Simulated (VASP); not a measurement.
# CaHg (Pm-3m) in VASP: single point with r2SCAN

Aim: the single point of CaHg with r2SCAN.

All numbers are computed with VASP 6.6.1; they aren't measurements. Logs are shortened: lines on timing, memory, paths and dates and some standing lists are left out, and cuts for length are marked.

## (1) The cell of the first run

It takes space group Pm-3m (No. 221, cubic). The conventional cell has a = 3.755 Å, b = 3.755 Å, c = 3.755 Å, α = 90.00°, β = 90.00°, γ = 90.00°. Within 4.3 Å of Ca (site symmetry m-3m) lie 8 Hg at 3.25 Å and 6 Ca at 3.75 Å. Hg (site symmetry m-3m) has 8 Ca at 3.25 Å and 6 Hg at 3.75 Å within 4.3 Å.

## (2) Single point, r2SCAN

The input, POSCAR:

```
CaHg
1.0
    3.7546546800      0.0000000000      0.0000000000
    0.0000000000      3.7546546800      0.0000000000
    0.0000000000      0.0000000000      3.7546546800
Ca Hg
1 1
Direct
    0.0000000000      0.0000000000      0.0000000000
    0.5000000000      0.5000000000      0.5000000000
```

The input, INCAR.step1:

```
PREC = Accurate
ENCUT = 520
ISMEAR = -1
SIGMA = 0.05
LREAL = False
LASPH = True
NELM = 80
NBANDS = 18
GGA = PE
ALGO = Normal
EDIFF = 1E-4
LWAVE = True
LCHARG = False
```

The input, INCAR.step2:

```
PREC = Accurate
ENCUT = 520
EDIFF = 1E-6
ISMEAR = -1
SIGMA = 0.05
LREAL = False
LASPH = True
NELM = 80
ALGO = Normal
ISIF = 2
LWAVE = False
LCHARG = False
METAGGA = R2SCAN
LMIXTAU = True
NBANDS = 18
ISTART = 1
```

The input, KPOINTS:

```
regular mesh
0
Gamma
  10 10 10
```

Potentials or basis: VASP PAW PBE potentials, release 64 (Ca_sv, Hg).

Command:

```
cat potpaw_PBE.64/Ca_sv/POTCAR potpaw_PBE.64/Hg/POTCAR > POTCAR
cp INCAR.step1 INCAR
mpirun -np 1 vasp_std > vasp.out
cp INCAR.step2 INCAR
mpirun -np 1 vasp_std > vasp.out
```

OUTCAR:

```text
PREC = Accurate
   ENCUT = 520
   EDIFF = 1E-6
   ISMEAR = -1
   LREAL = False
   LASPH = True
   NELM = 80
   ISIF = 2
   METAGGA = R2SCAN
   ISTART = 1

 ion  position               nearest neighbor table
   1  0.000  0.000  0.000-   2 3.25   2 3.25   2 3.25   2 3.25   2 3.25   2 3.25   2 3.25   2 3.25

   2  0.500  0.500  0.500-   1 3.25   1 3.25   1 3.25   1 3.25   1 3.25   1 3.25   1 3.25   1 3.25

  LATTYP: Found a simple cubic cell.
 ALAT       =     3.7546546800

  Lattice vectors:

 A1 = (   3.7546546800,   0.0000000000,   0.0000000000)
 A2 = (   0.0000000000,   3.7546546800,   0.0000000000)
 A3 = (   0.0000000000,   0.0000000000,   3.7546546800)

Analysis of symmetry for initial positions (statically):
=====================================================================
 Subroutine PRICEL returns:
 Original cell was already a primitive cell.

 Routine SETGRP: Setting up the symmetry group for a
 simple cubic supercell.

 Subroutine GETGRP returns: Found 48 space group operations
 (whereof 48 operations were pure point group operations)
 out of a pool of 48 trial point group operations.

The static configuration has the point symmetry O_h .

Analysis of symmetry for dynamics (positions and initial velocities):
=====================================================================
 Subroutine PRICEL returns:
 Original cell was already a primitive cell.

 Routine SETGRP: Setting up the symmetry group for a
 simple cubic supercell.

 Subroutine GETGRP returns: Found 48 space group operations
 (whereof 48 operations were pure point group operations)
 out of a pool of 48 trial point group operations.

The dynamic configuration has the point symmetry O_h .

 Subroutine INISYM returns: Found 48 space group operations
 (whereof 48 operations are pure point group operations),
 and found     1 'primitive' translations

----------------------------------------------------------------------------------------

                                     Primitive cell

  volume of cell :      52.9310

  direct lattice vectors                    reciprocal lattice vectors
     3.754654680  0.000000000  0.000000000     0.266336078  0.000000000  0.000000000
     0.000000000  3.754654680  0.000000000     0.000000000  0.266336078  0.000000000
     0.000000000  0.000000000  3.754654680     0.000000000  0.000000000  0.266336078

  length of vectors
     3.754654680  3.754654680  3.754654680     0.266336078  0.266336078  0.266336078

  position of ions in fractional coordinates (direct lattice)
     0.000000000  0.000000000  0.000000000
     0.500000000  0.500000000  0.500000000

  ion indices of the primitive-cell ions
   primitive index   ion index
                 1           1
                 2           2

----------------------------------------------------------------------------------------

 KPOINTS: regular mesh

Automatic generation of k-mesh.
 Grid dimensions read from file:
 generate k-points for:   10   10   10

 Generating k-lattice:

  Cartesian coordinates                     Fractional coordinates (reciprocal lattice)
     0.026633608  0.000000000  0.000000000     0.100000000  0.000000000  0.000000000
     0.000000000  0.026633608  0.000000000     0.000000000  0.100000000  0.000000000
     0.000000000  0.000000000  0.026633608     0.000000000  0.000000000  0.100000000

  Length of vectors
     0.026633608  0.026633608  0.026633608

  Shift w.r.t. Gamma in fractional coordinates (k-lattice)
     0.000000000  0.000000000  0.000000000

 Subroutine IBZKPT returns following result:
 ===========================================

 Found     56 irreducible k-points:

 Following reciprocal coordinates:
            Coordinates               Weight
  0.000000  0.000000  0.000000      1.000000
  0.100000  0.000000  0.000000      6.000000
  0.200000  0.000000  0.000000      6.000000
  0.300000  0.000000  0.000000      6.000000
  0.400000  0.000000  0.000000      6.000000
  0.500000  0.000000  0.000000      3.000000
[... 16 lines left out ...]
  0.200000  0.100000  0.100000     24.000000
  0.300000  0.100000  0.100000     24.000000
 [... further k-points ...]
   k-points           NKPTS =     56   k-points in BZ     NKDIM =     56   number of bands    NBANDS=     18
   number of dos      NEDOS =    301   number of ions     NIONS =      2
   total plane-waves  NPLWV =  21952
   dimension x,y,z NGX =    28 NGY =   28 NGZ =   28
   dimension x,y,z NGXF=    56 NGYF=   56 NGZF=   56
   ions per type =               1   1
   NGX,Y,Z   is equivalent  to a cutoff of  12.40, 12.40, 12.40 a.u.
   NGXF,Y,Z  is equivalent  to a cutoff of  24.80, 24.80, 24.80 a.u.
 SYSTEM =  unknown system
   PREC   = accura    normal or accurate (medium, high low for compatibility)
   ISTART =      1    job   : 0-new  1-cont  2-samecut
   ICHARG =      0    charge: 1-file 2-atom 10-const
   ISPIN  =      1    spin polarized calculation?
   LNONCOLLINEAR =      F non collinear calculations
   LSORBIT =      F    spin-orbit coupling
   LASPH  =      T    aspherical Exc in radial PAW
   ENCUT  =  520.0 eV  38.22 Ry    6.18 a.u.   6.98  6.98  6.98*2*pi/ulx,y,z
   NELM   =     80;   NELMIN=  2; NELMDL=  0     # of ELM steps
   EDIFF  = 0.1E-05   stopping-criterion for ELM
   LREAL  =      F    real-space projection
   EDIFFG = 0.1E-04   stopping-criterion for IOM
   NSW    =      0    number of steps for IOM
   IBRION =     -1    ionic relax: 0-MD 1-quasi-New 2-CG
   NFREE  =      0    steps in history (QN), initial steepest desc. (CG)
   ISIF   =      2    stress and relaxation
   ISYM   =      2    0-nonsym 1-usesym 2-fastsym
   POTIM  = 0.5000    time-step for ionic-motion
   TEBEG  =    0.0;   TEEND  =   0.0 temperature during run
   PSTRESS=    0.0 pullay stress
   NELECT =      22.0000    total number of electrons
   NUPDOWN=      -1.0000    fix difference up-down
   EMIN   =  10.00;   EMAX   =-10.00  energy-range for DOS
   EFERMI =   0.00;   METHOD = LEGACY
   ISMEAR =    -1;   SIGMA  =   0.05  broadening in eV -4-tet -1-fermi 0-gaus
   EFERMI_NEDOS =   21; number of points for ismear=-14 and -15
   IALGO  =     38    algorithm
   IMIX   =      4    mixing-type and parameters
     AMIX     =   0.40;   BMIX     =  1.00
     AMIX_MAG =   1.60;   BMIX_MAG =  1.00
  volume/ion in A,a.u.               =      26.47       178.60
  Fermi-wavevector in a.u.,A,eV,Ry     =   1.221741  2.308755 20.308742  1.492650
  Thomas-Fermi vector in A             =   2.356912
   LORBIT       =      0    0 simple, 1 ext, 2 COOP (PROOUT), +10 PAW based schemes
   METAGGA = R2SCAN    functional components
   LHFCALC =     F    Hartree Fock is set to
   AEXX    =    0.0000 exact exchange contribution
   IVDW    =     0    specifies the selected vdW correction
   LEPSILON=     F    determine dielectric tensor
   LRPA    =     F    only Hartree local field effects (RPA)
 non-spin polarized calculation
  energy-cutoff  :      520.00
  volume of cell :       52.93
 maximum number of plane-waves:      1452
 NGX is ok and might be reduce to    28
   NGX = 13   NGY = 13   NGZ = 13

 number of electron      22.0000000 magnetization

 Free energy of the ion-electron system (eV)
  ---------------------------------------------------
  ext. energy  EPLUGINS =         0.00000000
  ---------------------------------------------------
  free energy    TOTEN  =       -57.61101845 eV

  energy without entropy =      -57.60366300  energy(sigma->0) =      -57.60734073

 E-fermi :   3.1728     XC(G=0): -10.4377

 val. band max:        3.1295440299   @ k =   0.5000   0.4000   0.0000
 cond. band min:       3.2572013470   @ k =   0.3000   0.3000   0.1000
 fundamental gap:      0.1276573171
 Fermi energy:         3.1728238708

 k-point     1 :       0.0000    0.0000    0.0000
  band No.  band energies     occupation
      1     -39.9059      2.00000
      2     -19.9948      2.00000
      3     -19.9948      2.00000
      4     -19.9948      2.00000
      5      -4.6312      2.00000
      6      -4.6312      2.00000
[... 10 lines left out ...]
     17       8.0525      0.00000
     18       8.0525      0.00000

 k-point     2 :       0.1000    0.0000    0.0000
  band No.  band energies     occupation
      1     -39.9051      2.00000
      2     -20.0074      2.00000
      3     -19.9940      2.00000
      4     -19.9940      2.00000
      5      -4.6226      2.00000
      6      -4.5959      2.00000
[... 10 lines left out ...]
     17       8.8882      0.00000
     18       8.8882      0.00000

 k-point     3 :       0.2000    0.0000    0.0000
  band No.  band energies     occupation
      1     -39.9030      2.00000
      2     -20.0403      2.00000
      3     -19.9917      2.00000
      4     -19.9917      2.00000
      5      -4.5998      2.00000
      6      -4.5232      2.00000
[... 10 lines left out ...]
     17       9.9077      0.00000
     18       9.9077      0.00000

 k-point     4 :       0.3000    0.0000    0.0000
  band No.  band energies     occupation
      1     -39.9003      2.00000
      2     -20.0805      2.00000
      3     -19.9889      2.00000
      4     -19.9889      2.00000
      5      -4.5713      2.00000
      6      -4.4410      2.00000
[... 375 lines left out ...]
      4     -20.0041      2.00000
      5      -4.5560      2.00000
      6      -4.5560      2.00000
[... 10 lines left out ...]
     17       8.8656      0.00000
     18       8.8656      0.00000

 k-point    23 :       0.2000    0.1000    0.1000
  band No.  band energies     occupation
      1     -39.9014      2.00000
      2     -20.0377      2.00000
      3     -20.0034      2.00000
      4     -20.0018      2.00000
      5      -4.5361      2.00000
      6      -4.4628      2.00000
[... 10 lines left out ...]
     17       9.3475      0.00000
     18       9.8005      0.00000

 k-point    24 :       0.3000    0.1000    0.1000
  band No.  band energies     occupation
      1     -39.8988      2.00000
      2     -20.0769      2.00000
      3     -19.9997      2.00000
      4     -19.9989      2.00000
      5      -4.5112      2.00000
      6      -4.3736      2.00000
[... 10 lines left out ...]
     17       9.9403      0.00000
     18      10.7726      0.00000

 [... further k-points ...]

------------------------ aborting loop because EDIFF is reached ----------------------------------------

  FORCE on cell =-STRESS in cart. coord.  units (eV):
  Direction    XX          YY          ZZ          XY          YZ          ZX
  --------------------------------------------------------------------------------------
  -------------------------------------------------------------------------------------
  Total        0.0506541      0.0506541      0.0506541     -0.0000000     -0.0000000      0.0000000
  in kB        1.5332590      1.5332590      1.5332590     -0.0000000     -0.0000000      0.0000000
  external PRESSURE =       1.5332590 kB  Pullay stress =       0.0000000 kB

 VOLUME and BASIS-vectors are now :
 -----------------------------------------------------------------------------
  energy-cutoff  :      520.00
  volume of cell :       52.93
      direct lattice vectors                 reciprocal lattice vectors
     3.754654680  0.000000000  0.000000000     0.266336078  0.000000000  0.000000000
     0.000000000  3.754654680  0.000000000     0.000000000  0.266336078  0.000000000
     0.000000000  0.000000000  3.754654680     0.000000000  0.000000000  0.266336078

 POSITION                                       TOTAL-FORCE (eV/Angst)
 -----------------------------------------------------------------------------------
      0.00000      0.00000      0.00000         0.000000      0.000000      0.000000
      1.87733      1.87733      1.87733         0.000000      0.000000      0.000000
 -----------------------------------------------------------------------------------
    total drift:                                0.000000      0.000000      0.000000

  FREE ENERGIE OF THE ION-ELECTRON SYSTEM (eV)
  ---------------------------------------------------
  free  energy   TOTEN  =       -57.6110184542 eV

  energy  without entropy=      -57.6036630011  energy(sigma->0) =      -57.60734073
```

It took 56 s on 1 thread of Intel Xeon 6975P-C (Granite Rapids), shared host; peak memory 0.2 GiB.

What came out:

- Free energy: -57.6110 eV
- Pressure: 0.2 GPa
- Band gap on the k mesh: zero (bands 11 and 12 overlap by 2.83 eV)

Caveat: the PAW data sets were made with another functional, which shifts forces and pressure a little; spin-orbit coupling is left out, which moves the levels of the heavy elements.
